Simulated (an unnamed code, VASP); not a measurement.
**PrBi in two plane-wave programs**

One calculation is typed for both programs; each brings its own data sets and cutoff. How far apart do they land? The cell is taken from a series of VASP runs on this material, whose earlier steps may have relaxed, scaled or displaced it; both programs get it as it stands.

Method: plane waves, with VASP 6.6.1 beside it; relaxation of cell and atoms at PBEsol, DFT+U, in the unnamed code.

In doubt: a part-filled 4f shell, where there is one, can sit in one of many states, so energies may not be the lowest and differences between runs may mislead; derivatives with an open 4f shell can jump between states, which bears on forces and vibrations.

## (1) The structure

The structure is cubic, space group Fm-3m (No. 225). The conventional cell has a = 6.524 Å, b = 6.524 Å, c = 6.524 Å, α = 90.00°, β = 90.00°, γ = 90.00°. Bi has 6 Pr at 3.26 Å nearest. Nearest to Pr lie 6 Bi at 3.26 Å. Farther neighbours are not listed.

## (2) VASP: relaxation of cell and atoms, PBEsol, DFT+U

The relaxed volume is the usual yardstick between codes: its relative difference is about their pressure difference at one cell divided by the bulk modulus.

Lines of VASP's logs that name or quote its potential files are left out.

Input file INCAR:

```
SYSTEM = PrBi
PREC = Accurate
ENCUT = 450
EDIFF = 1E-06
NELM = 150
ISMEAR = 1
SIGMA = 0.15
LREAL = .FALSE.
ALGO = Normal
GGA = PS
NBANDS = 21
ISPIN = 2
MAGMOM = 0 2
LDAU = .TRUE.
LDAUTYPE = 2
LDAUL = -1 3
LDAUU = 0 6
LDAUJ = 0 0
LDAUPRINT = 1
LASPH = .TRUE.
LMAXMIX = 6
AMIX = 0.2
BMIX = 1E-04
AMIX_MAG = 0.8
BMIX_MAG = 1E-04
LORBIT = 11
LWAVE = .FALSE.
LCHARG = .FALSE.
KPAR = 2
IBRION = 2
NSW = 50
ISIF = 3
EDIFFG = -0.01
```

Input file POSCAR:

```
PrBi
1.0
    0.0000000000      3.2622187887      3.2622187887
    3.2622187887      0.0000000000      3.2622187887
    3.2622187887      3.2622187887      0.0000000000
Bi Pr
1 1
Direct
    0.5000000000      0.5000000000      0.5000000000
    0.0000000000      0.0000000000      0.0000000000
```

Input file KPOINTS:

```
Automatic mesh
0
Gamma
12 12 12
0 0 0
```

PAW data sets: Bi_d and Pr (PBE family, release 64).

Launch:

```
$ mpirun -np 2 vasp_std
```

Numbers of over 12 decimals in the logs are rounded to 6 here.

What it wrote:

```text
[banner, memory and clock lines left out]
running    2 mpi-ranks, on    1 nodes
 distrk:  each k-point on    1 cores,    2 groups
 distr:  one band on    1 cores,    1 groups

 POSCAR found type information on POSCAR BiPr
 POSCAR found :  2 types and       2 ions
|                                                                             |
|               ----> ADVICE to this user running VASP <----                  |
|                                                                             |
|     You enforced a specific xc type in the INCAR file but a different       |
|     [... a line on the potential file left out ...]
|     I HOPE YOU KNOW WHAT YOU ARE DOING!                                     |
|                                                                             |

 LDA part: xc-table for (Slater+PW92), standard interpolation
 POSCAR, INCAR and KPOINTS ok, starting setup
 FFT: planning ... GRIDC
 FFT: planning ... GRID_SOFT
 FFT: planning ... GRID
 WAVECAR not read
 entering main loop
       N       E                     dE             d eps       ncg     rms          rms(c)
DAV:   1     0.283828038208E+03    0.28383E+03   -0.11715E+04  6816   0.212E+03
DAV:   2     0.232456001512E+02   -0.26058E+03   -0.25430E+03  8289   0.447E+02
DAV:   3    -0.982707174385E+01   -0.33073E+02   -0.32292E+02  9414   0.191E+02
DAV:   4    -0.116239724596E+02   -0.17969E+01   -0.17596E+01 11345   0.381E+01
DAV:   5    -0.117301378877E+02   -0.10617E+00   -0.10244E+00 10852   0.657E+00    0.310E+01
DAV:   6    -0.858365424438E+01    0.31465E+01   -0.68457E+01  9701   0.399E+01    0.475E+01
DAV:   7    -0.745053015572E+01    0.11331E+01   -0.18784E+01 11359   0.638E+01    0.271E+01
DAV:   8    -0.770873804390E+01   -0.25821E+00   -0.11498E+00 10227   0.608E+00    0.252E+01
DAV:   9    -0.919817413627E+01   -0.14894E+01   -0.12763E+01 10880   0.232E+01    0.167E+01
DAV:  10    -0.718197679318E+01    0.20162E+01   -0.26333E+00  9937   0.225E+01    0.752E+00
DAV:  11    -0.869065792953E+01   -0.15087E+01   -0.99482E-01 11602   0.128E+01    0.344E+00
DAV:  12    -0.994378134798E+01   -0.12531E+01   -0.15862E+00 10336   0.839E+00    0.478E+00
DAV:  13    -0.985408019228E+01    0.89701E-01   -0.12188E-01 10025   0.275E+00    0.292E+00
DAV:  14    -0.985212561103E+01    0.19546E-02   -0.23340E-01  9389   0.384E+00    0.140E+00
[...]
DAV:  22    -0.990589516062E+01   -0.11626E-02   -0.64463E-04  8397   0.332E-01    0.148E-01
DAV:  23    -0.990644407400E+01   -0.54891E-03   -0.52246E-04 11074   0.277E-01    0.675E-02
DAV:  24    -0.990658529664E+01   -0.14122E-03   -0.93660E-05 10311   0.932E-02    0.579E-02
DAV:  25    -0.990666580898E+01   -0.80512E-04   -0.89613E-05  9702   0.121E-01    0.245E-02
DAV:  26    -0.990669068750E+01   -0.24879E-04   -0.83617E-05  9936   0.108E-01    0.125E-02
DAV:  27    -0.990668938620E+01    0.13013E-05   -0.22163E-05  9107   0.603E-02    0.289E-02
DAV:  28    -0.990669211504E+01   -0.27288E-05   -0.65105E-06  8658   0.351E-02    0.442E-03
DAV:  29    -0.990669233216E+01   -0.21712E-06   -0.76760E-07  5281   0.767E-03
   1 F= -.99066923E+01 E0= -.99059608E+01  d E =-.990669E+01  mag=     2.3012
 curvature:   0.00 expect dE= 0.000E+00 dE for cont linesearch  0.000E+00
 trial: gam= 0.00000 g(F)=  0.182E-58 g(S)=  0.126E-04 ort = 0.000E+00 (trialstep = 0.100E+01)
 search vector abs. value=  0.126E-04
 reached required accuracy - stopping structural energy minimisation
```

OUTCAR, selected parts (step 2):

```text
ion  position               nearest neighbor table
   1  0.500  0.500  0.500-   2 3.26   2 3.26   2 3.26   2 3.26   2 3.26   2 3.26
   2  0.000  0.000  0.000-   1 3.26   1 3.26   1 3.26   1 3.26   1 3.26   1 3.26

  LATTYP: Found a face centered cubic cell.
 ALAT       =     6.5244375774

 Subroutine GETGRP returns: Found 48 space group operations
 (whereof 48 operations were pure point group operations)

The static configuration has the point symmetry O_h .

 Found     72 irreducible k-points:

   k-points           NKPTS =     72   k-points in BZ     NKDIM =     72   number of bands    NBANDS=     21

   dimension x,y,z NGX =    32 NGY =   32 NGZ =   32
   dimension x,y,z NGXF=    64 NGYF=   64 NGZF=   64

   ENCUT  =  450.0 eV  33.07 Ry    5.75 a.u.   7.98  7.98  7.98*2*pi/ulx,y,z

   NELECT =      28.0000    total number of electrons

 k-points in reciprocal lattice and weights: Automatic mesh
   0.00000000  0.00000000  0.00000000       0.001
   0.08333333  0.00000000  0.00000000       0.005
   0.16666667  0.00000000  0.00000000       0.005
   0.25000000  0.00000000  0.00000000       0.005
   0.33333333  0.00000000  0.00000000       0.005
   0.41666667  0.00000000  0.00000000       0.005
   0.50000000  0.00000000  0.00000000       0.002
   0.08333333  0.08333333  0.00000000       0.003
   0.16666667  0.08333333  0.00000000       0.014
[...]
-0.33333333  0.50000000  0.16666667       0.007
  -0.25000000  0.50000000  0.25000000       0.003

atom =   2  type =  2  l = 3

 onsite density matrix

spin component  1

  0.4860  0.0000  0.3756 -0.0000 -0.0000  0.0000  0.0000
  0.0000  0.0002 -0.0000  0.0000  0.0000  0.0000  0.0000
  0.3756 -0.0000  0.2920 -0.0000  0.0000 -0.0000  0.0000
 -0.0000  0.0000 -0.0000  0.7770 -0.0000 -0.0000 -0.0000
 -0.0000  0.0000  0.0000 -0.0000  0.2920  0.0000 -0.3756
  0.0000  0.0000 -0.0000 -0.0000  0.0000  0.0011  0.0000
  0.0000  0.0000  0.0000 -0.0000 -0.3756  0.0000  0.4860

[...]
o =  0.0012  v =  0.0000  0.0000  0.0000  0.0000  0.0000  0.0000  0.0000  0.0000 -0.0000 -0.0000  0.0000  0.0000 -1.0000  0.0000      0.0000  0.0000  0.0000  0.0000  0.0000  0.0000  0.0000  0.0000  0.0000  0.0000  0.0000  0.0000  0.0000  0.0000
  o =  0.0012  v =  0.0000  0.0000  0.0000  0.0000  0.0000  0.0000  0.0000 -0.6124  0.0000  0.7906 -0.0000  0.0037 -0.0000  0.0029      0.0000  0.0000  0.0000  0.0000  0.0000  0.0000  0.0000  0.0000  0.0000  0.0000  0.0000  0.0000  0.0000  0.0000
  o =  0.0012  v =  0.0000  0.0000  0.0000  0.0000  0.0000  0.0000  0.0000  0.0029  0.0000 -0.0037  0.0000  0.7906  0.0000  0.6124      0.0000  0.0000  0.0000  0.0000  0.0000  0.0000  0.0000  0.0000  0.0000  0.0000  0.0000  0.0000  0.0000  0.0000
  o =  0.0023  v =  0.0000  0.0000  0.0000  0.0000  0.0000  0.0000  0.0000  0.0003 -0.0000  0.0003 -1.0000  0.0001 -0.0000 -0.0001      0.0000  0.0000  0.0000  0.0000  0.0000  0.0000  0.0000  0.0000  0.0000  0.0000  0.0000  0.0000  0.0000  0.0000
  o =  0.0023  v =  0.0000  0.0000  0.0000  0.0000  0.0000  0.0000  0.0000 -0.0057 -0.0000 -0.0044  0.0002  0.6124  0.0000 -0.7905      0.0000  0.0000  0.0000  0.0000  0.0000  0.0000  0.0000  0.0000  0.0000  0.0000  0.0000  0.0000  0.0000  0.0000
  o =  0.0023  v =  0.0000  0.0000  0.0000  0.0000  0.0000  0.0000  0.0000 -0.7905  0.0000 -0.6124 -0.0004 -0.0044 -0.0000  0.0057      0.0000  0.0000  0.0000  0.0000  0.0000  0.0000  0.0000  0.0000  0.0000  0.0000  0.0000  0.0000  0.0000  0.0000
  o =  0.7770  v =  0.0000 -0.0000 -0.0000  0.9385 -0.2114  0.0000  0.2729  0.0000  0.0000  0.0000  0.0000  0.0000  0.0000  0.0000      0.0000  0.0000  0.0000  0.0000  0.0000  0.0000  0.0000  0.0000  0.0000  0.0000  0.0000  0.0000  0.0000  0.0000
  o =  0.7770  v = -0.0000 -0.0000  0.0000  0.3452  0.5747 -0.0000 -0.7420  0.0000  0.0000  0.0000  0.0000  0.0000  0.0000  0.0000      0.0000  0.0000  0.0000  0.0000  0.0000  0.0000  0.0000  0.0000  0.0000  0.0000  0.0000  0.0000  0.0000  0.0000
  o =  0.7770  v =  0.7906 -0.0000  0.6124 -0.0000 -0.0000  0.0000  0.0000  0.0000  0.0000  0.0000  0.0000  0.0000  0.0000  0.0000      0.0000  0.0000  0.0000  0.0000  0.0000  0.0000  0.0000  0.0000  0.0000  0.0000  0.0000  0.0000  0.0000  0.0000

 average (electrostatic) potential at core
       1-103.9059       2 -72.4149

 E-fermi :   5.4299

 spin component 1
 k-point     1 :       0.0000    0.0000    0.0000
  band No.  band energies     occupation
    ...
      9     -11.6882      1.00000
     10      -4.9130      1.00000
     11       4.8437      1.00000
     12       4.8437      1.00000
     13       4.8437      1.00000
     14       7.1666     -0.00000
     15       7.1666     -0.00000
     16       7.1666     -0.00000
     17       7.2859     -0.00000
     18       7.2859     -0.00000
    ...

 k-point     2 :       0.0833    0.0000    0.0000
  band No.  band energies     occupation
    ...
      9     -11.6854      1.00000
     10      -4.8518      1.00000
     11       4.7329      1.00000
     12       4.8235      1.00000
     13       4.8235      1.00000
     14       6.3814     -0.00000
     15       6.6657     -0.00000
     16       6.6657     -0.00000
     17       7.3442     -0.00000
     18       7.3443     -0.00000
    ...

 k-point     3 :       0.1667    0.0000    0.0000
  band No.  band energies     occupation
    ...
      9     -11.6779      1.00000
     10      -4.6808      1.00000
     11       4.3055      1.00000
     12       4.7522      1.00000
     13       4.7522      1.00000
     14       5.7125     -0.01143
     15       6.0579     -0.00000
     16       6.0579     -0.00000
     17       7.5500     -0.00000
     18       7.5572     -0.00000
    ...

 k-point     4 :       0.2500    0.0000    0.0000
  band No.  band energies     occupation
    ...
      9     -11.6677      1.00000
     10      -4.4368      1.00000
     11       3.6042      1.00000
     12       4.6072      1.00000
     13       4.6072      1.00000
     14       5.4327      0.48421
     15       5.6402     -0.03170
     16       5.6402     -0.03170
     17       7.7175     -0.00000
     18       7.8942     -0.00000
    ...

 k-point     5 :       0.3333    0.0000    0.0000
  band No.  band energies     occupation
    ...
     12       4.4093      1.00000
     13       4.4093      1.00000
     14       5.3262      0.95697
     15       5.4237      0.53531
     16       5.4237      0.53523
     17       8.0379     -0.00000
     18       8.3165     -0.00000
     19       8.3165     -0.00000
     20       9.5906      0.00000
     21       9.9693      0.00000

 k-point     6 :       0.4167    0.0000    0.0000
  band No.  band energies     occupation
    ...
     12       4.2459      1.00000
     13       4.2459      1.00000
     14       5.2828      1.02302
     15       5.3340      0.93701
     16       5.3340      0.93697
     17       8.5263      0.00000
     18       8.7406      0.00000
     19       8.7406      0.00000
     20       9.5904      0.00000
     21       9.8481      0.00000

  Total        0.0131864      0.0131864      0.0131864      0.0000000     -0.0000000     -0.0000000
  in kB        0.3042758      0.3042758      0.3042758      0.0000000     -0.0000000     -0.0000000
  external PRESSURE =       0.3042758 kB  Pullay stress =       0.0000000 kB

  energy-cutoff  :      450.00
  volume of cell :       69.43
      direct lattice vectors                 reciprocal lattice vectors
     0.000000000  3.262218789  3.262218789    -0.153269916  0.153269916  0.153269916
     3.262218789  0.000000000  3.262218789     0.153269916 -0.153269916  0.153269916
     3.262218789  3.262218789  0.000000000     0.153269916  0.153269916 -0.153269916

 POSITION                                       TOTAL-FORCE (eV/Angst)
 -----------------------------------------------------------------------------------
      3.26222      3.26222      3.26222         0.000000      0.000000      0.000000
      0.00000      0.00000      0.00000        -0.000000     -0.000000     -0.000000
 -----------------------------------------------------------------------------------
    total drift:                                0.000000     -0.000000      0.000000

  FREE ENERGIE OF THE ION-ELECTRON SYSTEM (eV)
  ---------------------------------------------------
  free  energy   TOTEN  =        -9.9066923322 eV

  energy  without entropy=       -9.9044976407  energy(sigma->0) =       -9.90596077

 reached required accuracy - stopping structural energy minimisation

 total charge
# of ion       s       p       d       f       tot
--------------------------------------------------
    1        1.440   1.690   9.881   0.000  13.012
    2        1.954   5.349   0.419   2.340  10.062
--------------------------------------------------
tot          3.394   7.039  10.301   2.340  23.073

 magnetization (x)
# of ion       s       p       d       f       tot
--------------------------------------------------
    1       -0.005  -0.062   0.001   0.000  -0.065
    2       -0.016  -0.044   0.011   2.319   2.271
--------------------------------------------------
tot         -0.021  -0.106   0.012   2.319   2.205

[... 6 further parts left out ...]
```

(Continued in part 2 of 2.)

[Lines on the potential files, build, host, timing and source positions are cut from VASP's logs without a mark.]

[Logs are printed without paths, hosts, clocks, repeated set-up lines and the standing remarks that a program may print on its own settings, such as how far it seeks lower states.]

[Hosts, paths, dates, database ids (printed as entryN), source tags and the programs' standing remarks are cut or masked in the printed files.]
